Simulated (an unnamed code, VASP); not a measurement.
# K2PtBr4 (P4/mmm): VASP beside the unnamed code

Wanted: the spread between two codes on one cell, functional and k mesh. The cell is taken from a series of runs on this material, whose earlier steps may have relaxed, scaled, displaced or heated it; both programs get it as it stands.

Method: plane waves, with VASP 6.6.1 beside it; PBE0 form with 33.5 % exact exchange, in the unnamed code.

## 1. Set-up

The structure is tetragonal, space group P4/mmm (No. 123). Conventional cell: a = 7.476 Å, b = 7.476 Å, c = 4.416 Å, α = 90.00°, β = 90.00°, γ = 90.00°. Nearest to K lie 8 Br at 3.45 Å. Nearest to Pt lie 4 Br at 2.43 Å. Br has 1 Pt at 2.43 Å and 4 K at 3.45 Å nearest. Farther neighbours and most contacts between anions are not listed.

Coordinates:

```cif
data_structure
_symmetry_space_group_name_H-M 'P 1'
_symmetry_Int_Tables_number 1
_cell_length_a 7.4762
_cell_length_b 7.4762
_cell_length_c 4.4158
_cell_angle_alpha 90.000
_cell_angle_beta 90.000
_cell_angle_gamma 90.000
_cell_volume 246.81
loop_
_atom_site_label
_atom_site_type_symbol
_atom_site_fract_x
_atom_site_fract_y
_atom_site_fract_z
_atom_site_occupancy
K1 K 0.00000 0.50000 0.50000 1
K2 K 0.50000 0.00000 0.50000 1
Pt3 Pt 0.00000 0.00000 0.00000 1
Br4 Br 0.76973 0.76973 0.00000 1
Br5 Br 0.23027 0.23027 0.00000 1
Br6 Br 0.76973 0.23027 0.00000 1
Br7 Br 0.23027 0.76973 0.00000 1
```

## 2. The unnamed code: single point, PBE0 form with 33.5 % exact exchange

The unnamed code runs on its default PAW (the set named soft_2) files.

With cell and atoms fixed, the geometry can't cause a difference; cores, projectors, grids and the points listed under the comparison can.

input.yaml reads:

```yaml
crystal:
  lattice:
    - [7.4761748, 0.0, 0.0]
    - [0.0, 7.4761748, 0.0]
    - [0.0, 0.0, 4.41578514]
  atoms:
    - { symbol: K, position: [2.486073888601e-20, 0.5, 0.5] }
    - { symbol: K, position: [0.5, -4.143456481001e-20, 0.5] }
    - { symbol: Pt, position: [2.486073888601e-20, -4.143456481001e-20, 0.0] }
    - { symbol: Br, position: [0.7697265612341, 0.7697265612341, 0.0] }
    - { symbol: Br, position: [0.2302734387659, 0.2302734387659, 0.0] }
    - { symbol: Br, position: [0.7697265612341, 0.2302734387659, 0.0] }
    - { symbol: Br, position: [0.2302734387659, 0.7697265612341, 0.0] }
basis:
  ecutwfc: 420.0
  ecutrho_ratio: 4
  xc_grid: 2
  fft_grid_basis: typed
  precision: f64
kpoints:
  mp_grid: { grid: [2, 2, 3] }
  band_path: { path: [VBM, CBM], npoints: 1 }
hamiltonian:
  xc: { exchange: pbe, correlation: pbe, exx: { coeff: 0.335 } }
  pseudopotentials: { kind: paw }
scf:
  max_iter: 100
  occupations: { method: fixed }
output:
  forces: true
checkpoint:
  write: "../host.hyb2.run"
  compress: false
  write_wavefunctions: true
  write_every: 100000
```

On the command line:

```bash
$ dft run input.yaml --threads 32 --pin off --max-ram 131891MiB --backend cuda --events-out ev --progress --plain --runs-dir out
```

Numbers of over 12 decimals in the logs are rounded to 6 here.

The log of the run:

```text
Engine: dft, aarch64-unknown-linux-gnu
Pseudopotentials: kind: paw
Pseudopotential: K, paw, valence charge 9, recommended cutoff 420 eV (normal), K.paw
Pseudopotential: Pt, paw, valence charge 18, recommended cutoff 420 eV (normal), Pt.paw
Pseudopotential: Br, paw, valence charge 7, recommended cutoff 420 eV (normal), Br.paw
Functional definition: unnamed
  parameter a_1 = 0.335
  exchange = (1 - a_1)*pbe_x + a_1*exact_x
  correlation = pbe_c
davidson cushion auto → on  (no smearing: the cushion is to keep the highest requested band from converging to the state above it; pin scf.eigensolver.cushion to override)
device memory: the entry about to start is reckoned to put 4.7 GiB on a device that reports 183.5 GiB free
GPU FFT provider: cuFFT
GPU libraries: cuBLAS 13.8.1, cuFFT 12.4.0, cuSOLVER 12.3.2
Crystal: 7 atoms, lattice volume = 246.812 Å³
Basis set: ecut = 420 eV, 4839 PW (Γ), exchange–correlation on 100×100×60 points (8 copies of the dense FFT grid, shifted against one another)
Bands: 39, of which v1, the nominal top of the filled ones, is band 32 counted from 1 (31 counted from 0)
Symmetry: 16 space group operations
Space group: P4/mmm (ITA 123), of the structure as read, at distance tolerance 6.3e-5 Å
k-points: 6 of 12
Non-local potential: K, projectors of the file, l = 0: 3, l = 1: 2, l = 2: 2
Non-local potential: Pt, projectors of the file, l = 0: 3, l = 1: 2, l = 2: 2, l = 3: 1
Non-local potential: Br, projectors of the file, l = 0: 2, l = 1: 2, l = 2: 2
PAW form: soft (Blöchl's): semilocal exchange-correlation on the pseudo side does not see the compensation charge
PAW frozen core: K, regenerated for the run's functional, and the local potential with it (the file was generated under x = pbe(κ = 0.804, μ = 0.219515), c = pbe(β = 0.066725))
PAW frozen core: Pt, regenerated for the run's functional, and the local potential with it (the file was generated under x = pbe(κ = 0.804, μ = 0.219515), c = pbe(β = 0.066725))
PAW frozen core: Br, regenerated for the run's functional, and the local potential with it (the file was generated under x = pbe(κ = 0.804, μ = 0.219515), c = pbe(β = 0.066725))
PAW one-centre angular grid: K, 110 points (default); XC on 64 Gauss nodes
PAW one-centre angular grid: Pt, 590 points (default); XC on 64 Gauss nodes
PAW one-centre angular grid: Br, 110 points (default); XC on 64 Gauss nodes
Initial density: superposition of atomic densities (neutral atoms: chi_scale 0, normalization atom), corrected by the library's trained network
Initial wavefunctions: pseudopotential atomic-orbital guess
GPU buffer pool allocated for 75000 grid points (all kernels)
GPU transforms: local potential and band sums: pruned to the plane-wave sphere, on 50×50×30
Functional: x = pbe(κ = 0.804, μ = 0.219515), c = pbe(β = 0.066725), warm-up for x = 0.665 pbe(κ = 0.804, μ = 0.219515) + 0.335 exact, c = pbe(β = 0.066725)
SCF iter   1: F=—  HF=-26739.268081 eV  |Δ(HF+E_count)|=         —  Δρ=2.63e-3  dr2=1.68e-2  Hψ=1151
preconditioner: auto → none  [insulator: Δε(μ)=1.547 eV  Ē_g=11.663 eV  n_scr=38 (ndim 8)  ℏωp=17.0 eV  f_vac=0.143]
SCF iter   2: F=—  HF=-26739.268452 eV  |Δ(HF+E_count)|=   3.72e-4  Δρ=1.35e-3  dr2=9.25e-3  Hψ=778
SCF iter   3: F=—  HF=-26739.267191 eV  |Δ(HF+E_count)|=   1.26e-3  Δρ=6.68e-4  dr2=1.80e-3  Hψ=608
iter 4 solved again at ethr=2.43e-7 eV; its pass at ethr=2.81e-6 eV (dr2=1.56e-4 eV) is discarded
SCF iter   4: F=-26739.267021 eV  HF=-26739.267029 eV  |Δ(HF+E_count)|=   1.62e-4  Δρ=2.63e-4  dr2=1.50e-4  Hψ=1115
SCF 1 stopped early in 4 iterations: F = -26739.267021 eV  dr2 = 1.50e-4
  greatest PAW one-centre occupation: 1.000 electrons in one spin orbital (limit 2), on the Pt atom at site 2 (counted from 0), in its partial waves of l = 0
device memory: the entry about to start is reckoned to put 5.4 GiB (of the 5.5 GiB reckoned in all, the device holds 0.1 GiB already) on a device that reports 183.4 GiB free
GPU FFT provider: cuFFT
GPU libraries: cuBLAS 13.8.1, cuFFT 12.4.0, cuSOLVER 12.3.2
Initial density: handed on by an earlier stage of this run
Initial wavefunctions: those handed on with the density
GPU buffer pool allocated for 75000 grid points (all kernels)
GPU transforms: local potential and band sums: pruned to the plane-wave sphere, on 50×50×30
Functional: x = 0.665 pbe(κ = 0.804, μ = 0.219515) + 0.335 exact, c = pbe(β = 0.066725)
Exchange kernel: α = 0.3350, full range, Wigner–Seitz truncation, v(0) = 7056.9898 eV·Å³, q-mesh 2×2×3, nearest image of the exchange supercell L = 13.25 Å, pair-density grid 36×36×24, without the augmentation charges, whose exchange is taken in its separable form by FFT convolution over the k-point mesh (sized by the pseudopotential files, 50×50×30 at the most), smooth part of the exact exchange by density-matrix co
Frozen-core exchange: fock
SCF iter   1: F=—  HF=-26751.999837 eV  |Δ(HF+E_count)|=         —  Δρ=5.39e-3  dr2=3.43e-2  Hψ=1295
preconditioner: auto → none  [insulator: Δε(μ)=4.318 eV  Ē_g=14.971 eV  n_scr=38 (ndim 8)  ℏωp=17.0 eV  f_vac=0.142]
SCF iter   2: F=—  HF=-26751.988049 eV  |Δ(HF+E_count)|=   1.18e-2  Δρ=2.45e-3  dr2=1.50e-2  Hψ=815
SCF iter   3: F=—  HF=-26752.038987 eV  |Δ(HF+E_count)|=   5.09e-2  Δρ=1.65e-3  dr2=5.53e-3  Hψ=886
[...]
SCF iter   2: F=—  HF=-26752.042691 eV  |Δ(HF+E_count)|=   7.56e-7  Δρ=3.53e-5  dr2=1.29e-6  Hψ=729
SCF iter   3: F=—  HF=-26752.042693 eV  |Δ(HF+E_count)|=   2.28e-6  Δρ=9.48e-6  dr2=1.70e-7  Hψ=708
SCF iter   4: F=—  HF=-26752.042693 eV  |Δ(HF+E_count)|=   2.52e-8  Δρ=3.23e-6  dr2=4.08e-8  Hψ=650
SCF iter   5: F=—  HF=-26752.042693 eV  |Δ(HF+E_count)|=   9.07e-8  Δρ=2.83e-6  dr2=2.33e-8  Hψ=771
SCF iter   6: F=—  HF=-26752.042693 eV  |Δ(HF+E_count)|=   6.09e-9  Δρ=7.98e-7  dr2=2.06e-9  Hψ=592
SCF iter   7: F=-26752.042693 eV  HF=-26752.042693 eV  |Δ(HF+E_count)|=   5.73e-9  Δρ=5.53e-7  dr2=5.25e-10 sched 1.49e-12)  Hψ=780
SCF 3 converged in 7 iterations: F = -26752.042693 eV  dr2 = 5.25e-10
  Residual-converged pass: ⟨swp⟩=3.0  Hψ=496  notcnv=0  max |occ|·‖R‖ = 8.3e-7 eV (tolerance 8.3e-7 eV)  dr2=5.24e-10  dr2_onsite=2.46e-11  max |Δocc| = 0.0e0
hybrid outer 2: dexx = +6.174e-6 eV, tail = 3.70e-7 eV, Δε = 5.76e-3 eV (about 2.05e-4 eV left of the loop's levels), ΔF = 7.66e-3 eV/Å (tail 1.89e-3)
GPU FFT provider: cuFFT
GPU libraries: cuBLAS 13.8.1, cuFFT 12.4.0, cuSOLVER 12.3.2
GPU buffer pool allocated for 75000 grid points (all kernels)
GPU transforms: local potential and band sums: pruned to the plane-wave sphere, on 50×50×30
Exchange kernel: α = 0.3350, full range, Wigner–Seitz truncation, v(0) = 7056.9898 eV·Å³, q-mesh 2×2×3, nearest image of the exchange supercell L = 13.25 Å, pair-density grid 36×36×24, without the augmentation charges, whose exchange is taken in its separable form by FFT convolution over the k-point mesh (sized by the pseudopotential files, 50×50×30 at the most), smooth part of the exact exchange by density-matrix co
Frozen-core exchange: fock
SCF iter   1: F=—  HF=-26752.042696 eV  |Δ(HF+E_count)|=         —  Δρ=6.19e-6  dr2=2.75e-8  Hψ=577
SCF iter   2: F=-26752.042696 eV  HF=-26752.042696 eV  |Δ(HF+E_count)|=   1.44e-8  Δρ=2.08e-6  dr2=2.97e-9  Hψ=724
SCF 4 converged in 2 iterations: F = -26752.042696 eV  dr2 = 2.97e-9
  Residual-converged pass: ⟨swp⟩=3.8  Hψ=608  notcnv=0  max |occ|·‖R‖ = 9.2e-7 eV (tolerance 9.7e-7 eV)  dr2=2.95e-9  dr2_onsite=3.11e-10  max |Δocc| = 0.0e0
hybrid outer 3: dexx = +2.999e-8 eV, tail = 7.19e-9 eV, Δε = 3.86e-4 eV (about 5.33e-5 eV left of the loop's levels), ΔF = 8.62e-5 eV/Å (tail 2.12e-4)
device memory: the entry about to start is reckoned to put 1.3 GiB on a device that reports 183.5 GiB free
NSCF: frozen V_eff on 40 k-points, pencils in batches of 32, up to order 172
device memory: the entry about to start is reckoned to put 1.3 GiB on a device that reports 183.5 GiB free
NSCF: frozen V_eff on 40 k-points, pencils in batches of 32, up to order 172
device memory: the entry about to start is reckoned to put 1.3 GiB on a device that reports 183.5 GiB free
NSCF: frozen V_eff on 40 k-points, pencils in batches of 32, up to order 172
device memory: the entry about to start is reckoned to put 1.1 GiB on a device that reports 183.5 GiB free
NSCF: frozen V_eff on 35 k-points
device memory: the entry about to start is reckoned to put 1.0 GiB on a device that reports 183.5 GiB free
NSCF: frozen V_eff on 12 k-points
device memory: the entry about to start is reckoned to put 1.0 GiB on a device that reports 183.5 GiB free
NSCF: frozen V_eff on 12 k-points
device memory: the entry about to start is reckoned to put 1.0 GiB on a device that reports 183.5 GiB free
NSCF: frozen V_eff on 12 k-points
device memory: the entry about to start is reckoned to put 1.0 GiB on a device that reports 183.5 GiB free
NSCF: frozen V_eff on 5 k-points
device memory: the entry about to start is reckoned to put 1.0 GiB on a device that reports 183.5 GiB free
NSCF: frozen V_eff on 2 k-points
hybrid SCF converged: 3 outer / 16 inner (+4 warm-up), last move |dexx| = 3.00e-8 eV, tail = 7.19e-9 eV
Stability not checked: this state was not tested for a lower state beside it, because the functional holds exact exchange (a hybrid, or Hartree-Fock), whose exchange loop this test does not read (fock_operator; see scf.lower_state_search)
Free energy (F): -26752.042696 eV
Frozen-core exchange: fock
Harris-Foulkes:  -26752.042696 eV  (|F-HF|=1.60e-9)
Internal energy: -26752.042696 eV  (E = F + TS)
E sigma→0 (E₀):  -26752.042696 eV
Fermi energy:    1.026269 eV
--- Per-component energies (eV) ---
  E_band       = -949.225758
  E_kinetic    = 1679.482775
  E_local      = -6481.772523  (includes V_loc(G=0)·N_el)
  E_nonlocal   = 507.874824
  E_hartree    = 2485.556861
  E_xc         = -1092.651445
  E_vxc        = -725.481693  (∫ρ·V_xc dr)
  E_exx        = -257.120585  (= α·E_x^exact, valence–valence)
  E_paw        = -20256.376960  (= ΣΔE_a)
  E_vpaw       = -386.202187  (= ΣTr[D̂ρ^β])
  E_aug_tail   = 0.000175  (compensation charges beyond the density's cutoff)
  E_ewald      = -3332.092041
  E_core_change = -4.943777  (= ΣΔE_core)
  E_smearing   = -0.000000  (= −TS)
  E_closure    = -0.000001  (closes the sum)
  Σ components = -26752.042696   (vs F -26752.042696, Δ=0.00e0)
--- Forces (eV/Å), atoms counted from 1 ---
  atom   1  K      0.00000000    -0.00000000     0.00000000
  atom   2  K      0.00000000     0.00000000     0.00000000
  atom   3  Pt    -0.00000000     0.00000000     0.00000000
  atom   4  Br    -0.03443158    -0.03443158     0.00000000
  atom   5  Br     0.03443158     0.03443158     0.00000000
  atom   6  Br    -0.03443158     0.03443158     0.00000000
  [... 1 more lines of this table ...]
  max |Σ_I F_I| component: 6.94e-18 eV/Å
--- Band table (eV; the first three rows and the last of 6) ---
  k-point 0: bands = ["-100.9735", "-53.8020", "-53.8020", "-52.9604", "-30.9011", "-30.9002", "-14.8555", "-14.3513", "-14.3513", "-14.1796", "-12.5780", "-12.5780", "-12.5398", "-12.5310", "-12.4652
  k-point 1: bands = ["-100.9735", "-53.8021", "-53.8021", "-52.9603", "-30.8983", "-30.8976", "-14.8701", "-14.2568", "-14.2568", "-14.1430", "-12.6045", "-12.5667", "-12.5667", "-12.5442", "-12.5442
  k-point 2: bands = ["-100.9734", "-53.8023", "-53.8017", "-52.9604", "-30.9007", "-30.9007", "-14.8362", "-14.3690", "-14.2704", "-14.2674", "-12.5404", "-12.5364", "-12.5355", "-12.5354", "-12.5212
  k-point 5: bands = ["-100.9734", "-53.8021", "-53.8021", "-52.9604", "-30.8979", "-30.8979", "-14.7321", "-14.2890", "-14.2890", "-14.2717", "-12.5679", "-12.5615", "-12.5544", "-12.5468", "-12.5328
  guard bands above this table: 4 of the run's 39 bands. The solve was not asked for them (output.publish_guard_bands: true or output.eigenvalues: true publishes all)
```

Elapsed: 35 s, on 1 × NVIDIA GB200 with 32 threads of Arm Neoverse V2, shared host.

The column dr2 measures how far the density is from self-consistency, as an energy; F and HF (Harris–Foulkes) agree once it is small.

[end of part 1 of 2]

[Lines on the potential files, build, host, timing and source positions are cut from VASP's logs without a mark.]

[Logs are printed without paths, hosts, clocks, repeated set-up lines and the standing remarks that a program may print on its own settings, such as how far it seeks lower states.]

[Hosts, paths, dates, database ids (printed as entryN), source tags and the programs' standing remarks are cut or masked in the printed files.]

[VASP runs that did not converge can be left out without a line of their own.]
